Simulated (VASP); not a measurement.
# KCaF3 (Pm-3m) in VASP: notebook

Runs on KCaF3. Level: PBEsol. Tasks: single point.

All numbers are computed with VASP 6.6.1; they aren't measurements. Logs are shortened: lines on timing, memory, paths and dates and some standing lists are left out, and cuts for length are marked.

**1. The cell of the first run**

Symmetry: Pm-3m, No. 221, cubic system. The conventional cell has a = 4.239 Å, b = 4.239 Å, c = 4.239 Å, α = 90.00°, β = 90.00°, γ = 90.00°. K (site symmetry m-3m) has 12 F at 3.00 Å and 8 Ca at 3.67 Å within 3.9 Å. Within 2.8 Å of Ca (site symmetry m-3m) lie 6 F at 2.12 Å. Within 2.8 Å of F (site symmetry 4/mmm) lie 2 Ca at 2.12 Å.

**2. Single point, PBEsol**

File INCAR:

```
SYSTEM = KCaF3
ALGO = Normal
EDIFF = 1E-6
ENCUT = 600
GGA = PS
GGA_COMPAT = .False.
ISIF = 2
ISMEAR = 0
LASPH = .True.
LCHARG = .True.
LELF = .True.
LREAL = .False.
LVHAR = .True.
LWAVE = .False.
NBANDS = 28
NELM = 120
PREC = Accurate
SIGMA = 0.01
```

File KPOINTS:

```
k-points
0
Gamma
  6 6 6
  0 0 0
```

File POSCAR:

```
KCaF3
1.0
    4.2392448935      0.0000000000      0.0000000000
    0.0000000000      4.2392448935      0.0000000000
    0.0000000000      0.0000000000      4.2392448935
K Ca F
1 1 3
Direct
    0.5000000000      0.5000000000      0.5000000000
    0.0000000000      0.0000000000      0.0000000000
    0.0000000000      0.5000000000      0.0000000000
    0.0000000000      0.0000000000      0.5000000000
    0.5000000000      0.0000000000      0.0000000000
```

Potentials or basis: VASP PAW PBE potentials, release 64 (K_sv, Ca_sv, F).

Run with:

```
$ cat potpaw_PBE.64/K_sv/POTCAR potpaw_PBE.64/Ca_sv/POTCAR potpaw_PBE.64/F/POTCAR > POTCAR
$ mpirun -np 1 vasp_std > vasp.out
```

OUTCAR:

```text
SYSTEM = KCaF3
   EDIFF = 1E-6
   ENCUT = 600
   GGA = PS
   ISIF = 2
   ISMEAR = 0
   LASPH = .True.
   LREAL = .False.
   NELM = 120
   PREC = Accurate

 ion  position               nearest neighbor table
   1  0.500  0.500  0.500-
   2  0.000  0.000  0.000-   3 2.12   4 2.12   5 2.12   4 2.12   3 2.12   5 2.12
   3  0.000  0.500  0.000-   2 2.12   2 2.12
   4  0.000  0.000  0.500-   2 2.12   2 2.12
   5  0.500  0.000  0.000-   2 2.12   2 2.12

  LATTYP: Found a simple cubic cell.
 ALAT       =     4.2392448935

  Lattice vectors:

 A1 = (   4.2392448935,   0.0000000000,   0.0000000000)
 A2 = (   0.0000000000,   4.2392448935,   0.0000000000)
 A3 = (   0.0000000000,   0.0000000000,   4.2392448935)

Analysis of symmetry for initial positions (statically):
=====================================================================
 Subroutine PRICEL returns:
 Original cell was already a primitive cell.

 Routine SETGRP: Setting up the symmetry group for a
 simple cubic supercell.

 Subroutine GETGRP returns: Found 48 space group operations
 (whereof 48 operations were pure point group operations)
 out of a pool of 48 trial point group operations.

The static configuration has the point symmetry O_h .

Analysis of symmetry for dynamics (positions and initial velocities):
=====================================================================
 Subroutine PRICEL returns:
 Original cell was already a primitive cell.

 Routine SETGRP: Setting up the symmetry group for a
 simple cubic supercell.

 Subroutine GETGRP returns: Found 48 space group operations
 (whereof 48 operations were pure point group operations)
 out of a pool of 48 trial point group operations.

The dynamic configuration has the point symmetry O_h .

 Subroutine INISYM returns: Found 48 space group operations
 (whereof 48 operations are pure point group operations),
 and found     1 'primitive' translations

----------------------------------------------------------------------------------------

                                     Primitive cell

  volume of cell :      76.1843

  direct lattice vectors                    reciprocal lattice vectors
     4.239244894  0.000000000  0.000000000     0.235891067  0.000000000  0.000000000
     0.000000000  4.239244894  0.000000000     0.000000000  0.235891067  0.000000000
     0.000000000  0.000000000  4.239244894     0.000000000  0.000000000  0.235891067

  length of vectors
     4.239244894  4.239244894  4.239244894     0.235891067  0.235891067  0.235891067

  position of ions in fractional coordinates (direct lattice)
     0.500000000  0.500000000  0.500000000
     0.000000000  0.000000000  0.000000000
     0.000000000  0.500000000  0.000000000
     0.000000000  0.000000000  0.500000000
     0.500000000  0.000000000  0.000000000

  ion indices of the primitive-cell ions
   primitive index   ion index
                 1           1
                 2           2
                 3           3
                 4           4
                 5           5

----------------------------------------------------------------------------------------

 KPOINTS: k-points

Automatic generation of k-mesh.
 Grid dimensions read from file:
 generate k-points for:    6    6    6

 Generating k-lattice:

  Cartesian coordinates                     Fractional coordinates (reciprocal lattice)
     0.039315178  0.000000000  0.000000000     0.166666667  0.000000000  0.000000000
     0.000000000  0.039315178  0.000000000     0.000000000  0.166666667  0.000000000
     0.000000000  0.000000000  0.039315178     0.000000000  0.000000000  0.166666667

  Length of vectors
     0.039315178  0.039315178  0.039315178

  Shift w.r.t. Gamma in fractional coordinates (k-lattice)
     0.000000000  0.000000000  0.000000000

 Subroutine IBZKPT returns following result:
 ===========================================

 Found     20 irreducible k-points:

 Following reciprocal coordinates:
            Coordinates               Weight
  0.000000  0.000000  0.000000      1.000000
  0.166667  0.000000  0.000000      6.000000
  0.333333  0.000000  0.000000      6.000000
  0.500000  0.000000  0.000000      3.000000
  0.166667  0.166667  0.000000     12.000000
  0.333333  0.166667  0.000000     24.000000
[... 12 lines left out ...]
  0.500000  0.500000  0.333333      6.000000
  0.500000  0.500000  0.500000      1.000000
   k-points           NKPTS =     20   k-points in BZ     NKDIM =     20   number of bands    NBANDS=     28
   number of dos      NEDOS =    301   number of ions     NIONS =      5
   total plane-waves  NPLWV =  46656
   dimension x,y,z NGX =    36 NGY =   36 NGZ =   36
   dimension x,y,z NGXF=    72 NGYF=   72 NGZF=   72
   ions per type =               1   1   3
   NGX,Y,Z   is equivalent  to a cutoff of  14.12, 14.12, 14.12 a.u.
   NGXF,Y,Z  is equivalent  to a cutoff of  28.24, 28.24, 28.24 a.u.
 SYSTEM =  KCaF3
   PREC   = accura    normal or accurate (medium, high low for compatibility)
   ISTART =      0    job   : 0-new  1-cont  2-samecut
   ICHARG =      2    charge: 1-file 2-atom 10-const
   ISPIN  =      1    spin polarized calculation?
   LNONCOLLINEAR =      F non collinear calculations
   LSORBIT =      F    spin-orbit coupling
   LASPH  =      T    aspherical Exc in radial PAW
   ENCUT  =  600.0 eV  44.10 Ry    6.64 a.u.   8.47  8.47  8.47*2*pi/ulx,y,z
   NELM   =    120;   NELMIN=  2; NELMDL= -5     # of ELM steps
   EDIFF  = 0.1E-05   stopping-criterion for ELM
   LREAL  =      F    real-space projection
   EDIFFG = 0.1E-04   stopping-criterion for IOM
   NSW    =      0    number of steps for IOM
   IBRION =     -1    ionic relax: 0-MD 1-quasi-New 2-CG
   NFREE  =      0    steps in history (QN), initial steepest desc. (CG)
   ISIF   =      2    stress and relaxation
   ISYM   =      2    0-nonsym 1-usesym 2-fastsym
   POTIM  = 0.5000    time-step for ionic-motion
   TEBEG  =    0.0;   TEEND  =   0.0 temperature during run
   PSTRESS=    0.0 pullay stress
   NELECT =      40.0000    total number of electrons
   NUPDOWN=      -1.0000    fix difference up-down
   EMIN   =  10.00;   EMAX   =-10.00  energy-range for DOS
   EFERMI =   0.00;   METHOD = LEGACY
   ISMEAR =     0;   SIGMA  =   0.01  broadening in eV -4-tet -1-fermi 0-gaus
   EFERMI_NEDOS =   21; number of points for ismear=-14 and -15
   IALGO  =     38    algorithm
   IMIX   =      4    mixing-type and parameters
     AMIX     =   0.40;   BMIX     =  1.00
     AMIX_MAG =   1.60;   BMIX_MAG =  1.00
  volume/ion in A,a.u.               =      15.24       102.82
  Fermi-wavevector in a.u.,A,eV,Ry     =   1.320707  2.495773 23.732176  1.744266
  Thomas-Fermi vector in A             =   2.450513
   LORBIT       =      0    0 simple, 1 ext, 2 COOP (PROOUT), +10 PAW based schemes
   GGA     = PS    functional components
   LHFCALC =     F    Hartree Fock is set to
   AEXX    =    0.0000 exact exchange contribution
   IVDW    =     0    specifies the selected vdW correction
   LEPSILON=     F    determine dielectric tensor
   LRPA    =     F    only Hartree local field effects (RPA)
 non-spin polarized calculation
 Gauss-broadening in eV      SIGMA  =   0.01
  energy-cutoff  :      600.00
  volume of cell :       76.18
 maximum number of plane-waves:      2562
 NGX is ok and might be reduce to    36
   NGX = 17   NGY = 17   NGZ = 17

 number of electron      40.0000042 magnetization

 Free energy of the ion-electron system (eV)
  ---------------------------------------------------
  ext. energy  EPLUGINS =         0.00000000
  ---------------------------------------------------
  free energy    TOTEN  =       -26.04776451 eV

  energy without entropy =      -26.04776451  energy(sigma->0) =      -26.04776451

 E-fermi :  -2.0353     XC(G=0):  -9.4522

 val. band max:       -2.0998521306   @ k =   0.5000   0.5000   0.5000
 cond. band min:       4.6949807642   @ k =   0.0000   0.0000   0.0000
 fundamental gap:      6.7948328948
 Fermi energy:        -2.0352601972

 k-point     1 :       0.0000    0.0000    0.0000
  band No.  band energies     occupation
      1     -36.4296      2.00000
      2     -28.1951      2.00000
      3     -21.3412      2.00000
      4     -21.2489      2.00000
      5     -21.2489      2.00000
      6     -17.8411      2.00000
[... 20 lines left out ...]
     27      10.2779      0.00000
     28      10.2779      0.00000

 k-point     2 :       0.1667    0.0000    0.0000
  band No.  band energies     occupation
      1     -36.4261      2.00000
      2     -28.1931      2.00000
      3     -21.4735      2.00000
      4     -21.3071      2.00000
      5     -21.2477      2.00000
      6     -17.8380      2.00000
[... 20 lines left out ...]
     27      10.2392      0.00000
     28      10.6148      0.00000

 k-point     3 :       0.3333    0.0000    0.0000
  band No.  band energies     occupation
      1     -36.4193      2.00000
      2     -28.1890      2.00000
      3     -21.7763      2.00000
      4     -21.3233      2.00000
      5     -21.2454      2.00000
      6     -17.8319      2.00000
[... 20 lines left out ...]
     27      10.1276      0.00000
     28      10.1375      0.00000

 k-point     4 :       0.5000    0.0000    0.0000
  band No.  band energies     occupation
      1     -36.4158      2.00000
      2     -28.1870      2.00000
      3     -21.9095      2.00000
      4     -21.3285      2.00000
      5     -21.2443      2.00000
      6     -17.8288      2.00000
[... 454 lines left out ...]
     27      10.0486      0.00000
     28      10.7373      0.00000

 k-point    19 :       0.5000    0.5000    0.3333
  band No.  band energies     occupation
      1     -36.3920      2.00000
      2     -28.1743      2.00000
      3     -21.9062      2.00000
      4     -21.9062      2.00000
      5     -21.7701      2.00000
      6     -16.9552      2.00000
[... 20 lines left out ...]
     27      10.3507      0.00000
     28      10.5435      0.00000

 k-point    20 :       0.5000    0.5000    0.5000
  band No.  band energies     occupation
      1     -36.3886      2.00000
      2     -28.1728      2.00000
      3     -21.9033      2.00000
      4     -21.9033      2.00000
      5     -21.9033      2.00000
      6     -16.6878      2.00000
[... 20 lines left out ...]
     27       9.9731      0.00000
     28      10.9616      0.00000

------------------------ aborting loop because EDIFF is reached ----------------------------------------

  FORCE on cell =-STRESS in cart. coord.  units (eV):
  Direction    XX          YY          ZZ          XY          YZ          ZX
  --------------------------------------------------------------------------------------
  -------------------------------------------------------------------------------------
  Total        4.0049796      4.0049796      4.0049796      0.0000000      0.0000000     -0.0000000
  in kB       84.2258444     84.2258444     84.2258444      0.0000000      0.0000000     -0.0000000
  external PRESSURE =      84.2258444 kB  Pullay stress =       0.0000000 kB

 VOLUME and BASIS-vectors are now :
 -----------------------------------------------------------------------------
  energy-cutoff  :      600.00
  volume of cell :       76.18
      direct lattice vectors                 reciprocal lattice vectors
     4.239244894  0.000000000  0.000000000     0.235891067  0.000000000  0.000000000
     0.000000000  4.239244894  0.000000000     0.000000000  0.235891067  0.000000000
     0.000000000  0.000000000  4.239244894     0.000000000  0.000000000  0.235891067

 POSITION                                       TOTAL-FORCE (eV/Angst)
 -----------------------------------------------------------------------------------
      2.11962      2.11962      2.11962         0.000000      0.000000      0.000000
      0.00000      0.00000      0.00000         0.000000      0.000000      0.000000
      0.00000      2.11962      0.00000         0.000000      0.000000      0.000000
      0.00000      0.00000      2.11962         0.000000      0.000000      0.000000
      2.11962      0.00000      0.00000         0.000000      0.000000      0.000000
 -----------------------------------------------------------------------------------
    total drift:                                0.000000      0.000000     -0.000000

  FREE ENERGIE OF THE ION-ELECTRON SYSTEM (eV)
  ---------------------------------------------------
  free  energy   TOTEN  =       -26.0477645088 eV

  energy  without entropy=      -26.0477645088  energy(sigma->0) =      -26.04776451
```

It took 21 s on 1 thread of Intel Xeon 6975P-C (Granite Rapids), shared host; peak memory 0.22 GiB.

Results:

```
Free energy            : -26.0478 eV
Pressure               : 8.4 GPa
Band gap on the k mesh : 6.79 eV (least direct gap 6.82 eV)
```

Levels at points of the mesh, in eV from the valence-band top:
```
           k point  band 16  band 17  band 18  band 19  band 20  band 21  band 22  band 23  band 24  band 25
(0.00, 0.00, 0.00)    -0.50    -0.50    -0.02    -0.02    -0.02     6.79     9.33     9.33     9.33     9.37
(0.50, 0.00, 0.00)    -0.80    -0.80    -0.68    -0.09    -0.09     8.97     9.84     9.86    10.34    10.52
(0.50, 0.50, 0.00)    -0.91    -0.69    -0.69    -0.21    -0.01    10.07    10.18    10.18    10.19    11.63
(0.50, 0.50, 0.50)    -1.58    -1.58     0.00     0.00     0.00    10.23    10.23    10.23    11.12    11.12
```

Caveat: the cell stands under pressure; the PAW data sets were made with another functional, which shifts forces and pressure a little. A k mesh can miss the band edges.

**3. Single point, PBEsol**

This run uses another cell than the first one, of 15.61 Å³/atom.

File INCAR:

```
PREC = Accurate
ENCUT = 600
EDIFF = 1E-6
ISMEAR = 0
SIGMA = 0.01
LREAL = False
LASPH = True
NELM = 120
ALGO = Normal
ISIF = 2
LWAVE = False
LCHARG = False
GGA = PS
NBANDS = 28
GGA_COMPAT = False
```

File KPOINTS:

```
Automatic mesh
0
Gamma
  6 6 6
```

Edit POSCAR of step 2 so:

```diff
@@ -2,5 +2,5 @@
 1.0
-    4.2392448935      0.0000000000      0.0000000000
-    0.0000000000      4.2392448935      0.0000000000
-    0.0000000000      0.0000000000      4.2392448935
+    4.2734281465      0.0000000000      0.0000000000
+    0.0000000000      4.2734281465      0.0000000000
+    0.0000000000      0.0000000000      4.2734281465
 K Ca F
```

Potentials or basis: VASP PAW PBE potentials, release 64 (K_sv, Ca_sv, F).

Run with:

```
$ cat potpaw_PBE.64/K_sv/POTCAR potpaw_PBE.64/Ca_sv/POTCAR potpaw_PBE.64/F/POTCAR > POTCAR
$ mpirun -np 1 vasp_std > vasp.out
```

Run time: 19 s. Hardware: 1 thread of Intel Xeon 6975P-C (Granite Rapids), shared host; peak memory 0.23 GiB.

It converged, with:

```
Free energy            : -26.1369 eV
Pressure               : 6.4 GPa
Band gap on the k mesh : 6.67 eV (least direct gap 6.73 eV)
```

Levels at points of the mesh, in eV from the valence-band top:
| k point | band 18 | band 19 | band 20 | band 21 | band 22 | band 23 |
| --- | --- | --- | --- | --- | --- | --- |
| (0.00, 0.00, 0.00) | -0.06 | -0.06 | -0.06 | 6.67 | 9.26 | 9.26 |
| (0.50, 0.00, 0.00) | -0.65 | -0.12 | -0.12 | 8.84 | 9.67 | 9.77 |
| (0.50, 0.50, 0.00) | -0.67 | -0.26 | -0.01 | 9.92 | 10.07 | 10.07 |
| (0.50, 0.50, 0.50) | 0.00 | 0.00 | 0.00 | 10.14 | 10.14 | 10.14 |

Caveat: the cell stands under pressure; the PAW data sets were made with another functional, which shifts forces and pressure a little.

**4. Single point, PBEsol**

This run uses another cell than the first one, of 16.03 Å³/atom.

File INCAR:

```
ALGO = Normal ; EDIFF = 1E-6
ENCUT = 600 ; GGA = PS
GGA_COMPAT = False ; ISIF = 2
ISMEAR = 0 ; LASPH = True
LCHARG = False ; LREAL = False
LWAVE = False ; NBANDS = 28
NELM = 120 ; PREC = Accurate
SIGMA = 0.01
```

File KPOINTS:

```
k-points
0
Gamma
  6 6 6
```

Edit POSCAR of step 3 so:

```diff
@@ -2,5 +2,5 @@
 1.0
-    4.2734281465      0.0000000000      0.0000000000
-    0.0000000000      4.2734281465      0.0000000000
-    0.0000000000      0.0000000000      4.2734281465
+    4.3119219155      0.0000000000      0.0000000000
+    0.0000000000      4.3119219155      0.0000000000
+    0.0000000000      0.0000000000      4.3119219155
 K Ca F
```

Run with:

```
$ cat potpaw_PBE.64/K_sv/POTCAR potpaw_PBE.64/Ca_sv/POTCAR potpaw_PBE.64/F/POTCAR > POTCAR
$ mpirun -np 1 vasp_std > vasp.out
```

It took 21 s on 1 thread of Intel Xeon 6975P-C (Granite Rapids), shared host; peak memory 0.23 GiB.

It converged, with:

| Property | Result |
| --- | --- |
| Free energy | -26.2112 eV |
| Pressure | 4.3 GPa |
| Band gap on the k mesh | 6.54 eV (least direct gap 6.63 eV) |

Levels at points of the mesh, in eV from the valence-band top:
| k point | band 16 | band 17 | band 18 | band 19 | band 20 | band 21 | band 22 | band 23 | band 24 | band 25 |
| --- | --- | --- | --- | --- | --- | --- | --- | --- | --- | --- |
| (0.00, 0.00, 0.00) | -0.46 | -0.46 | -0.09 | -0.09 | -0.09 | 6.54 | 9.18 | 9.18 | 9.18 | 9.28 |
| (0.50, 0.00, 0.00) | -0.74 | -0.74 | -0.62 | -0.16 | -0.16 | 8.70 | 9.47 | 9.66 | 10.21 | 10.24 |
| (0.50, 0.50, 0.00) | -0.83 | -0.65 | -0.65 | -0.31 | -0.01 | 9.76 | 9.94 | 9.94 | 9.95 | 11.24 |
| (0.50, 0.50, 0.50) | -1.49 | -1.49 | 0.00 | 0.00 | 0.00 | 10.05 | 10.05 | 10.05 | 10.75 | 10.75 |

Caveat: the cell stands under pressure; the PAW data sets were made with another functional, which shifts forces and pressure a little. A k mesh can miss the band edges.

**5. Single point, PBEsol**

This run uses another cell than the first one, of 16.53 Å³/atom.

File INCAR:

```
SYSTEM = KCaF3
  PREC = Accurate
  ENCUT = 600
  EDIFF = 1E-6
  ISMEAR = 0
  SIGMA = 0.01
  LREAL = .False.
  LASPH = .True.
  NELM = 120
  ALGO = Normal
  ISIF = 2
  LWAVE = .False.
  LCHARG = .False.
  GGA = PS
  NBANDS = 28
  GGA_COMPAT = .False.
```

File KPOINTS:

```
Automatic mesh
0
Gamma
  6 6 6
  0 0 0
```

Edit POSCAR of step 4 so:

```diff
@@ -2,5 +2,5 @@
 1.0
-    4.3119219155      0.0000000000      0.0000000000
-    0.0000000000      4.3119219155      0.0000000000
-    0.0000000000      0.0000000000      4.3119219155
+    4.3559213393      0.0000000000      0.0000000000
+    0.0000000000      4.3559213393      0.0000000000
+    0.0000000000      0.0000000000      4.3559213393
 K Ca F
```

Run with:

```
$ cat potpaw_PBE.64/K_sv/POTCAR potpaw_PBE.64/Ca_sv/POTCAR potpaw_PBE.64/F/POTCAR > POTCAR
$ mpirun -np 1 vasp_std > vasp.out
```

It took 22 s on 1 thread of Intel Xeon 6975P-C (Granite Rapids), shared host; peak memory 0.23 GiB.

The run converged. Its results:

```
Free energy            : -26.2656 eV
Pressure               : 2.3 GPa
Band gap on the k mesh : 6.40 eV (least direct gap 6.52 eV)
```

Levels at points of the mesh, in eV from the valence-band top:
| k point | band 17 | band 18 | band 19 | band 20 | band 21 | band 22 | band 23 | band 24 |
| --- | --- | --- | --- | --- | --- | --- | --- | --- |
| (0.00, 0.00, 0.00) | -0.44 | -0.12 | -0.12 | -0.12 | 6.40 | 9.09 | 9.09 | 9.09 |
| (0.50, 0.00, 0.00) | -0.71 | -0.59 | -0.19 | -0.19 | 8.54 | 9.26 | 9.53 | 10.07 |
| (0.50, 0.50, 0.00) | -0.63 | -0.63 | -0.36 | -0.01 | 9.58 | 9.80 | 9.80 | 9.81 |
| (0.50, 0.50, 0.50) | -1.43 | 0.00 | 0.00 | 0.00 | 9.94 | 9.94 | 9.94 | 10.54 |

Caveat: the PAW data sets were made with another functional, which shifts forces and pressure a little. A k mesh can miss the band edges.

**6. Summary**

```tsv
cell	gap on the mesh (eV)	pressure (GPa)
a = 4.239 Å, 5 atoms	6.79	8.4
a = 4.273 Å, 5 atoms	6.67	6.4
a = 4.312 Å, 5 atoms	6.54	4.3
a = 4.356 Å, 5 atoms	6.40	2.3
```

Alike in all rows: task single point; level PBEsol; potentials or basis VASP PAW PBE potentials, release 64 (K_sv, Ca_sv, F); no spin polarisation; k mesh 6 × 6 × 6; cutoff (eV) 600; smearing gaussian 0.01 eV.

Caveats: the PAW data sets were made with another functional, which shifts forces and pressure a little; the cell stands under pressure (at least some runs).

Absolute energies hang on the potentials; compare differences alone.
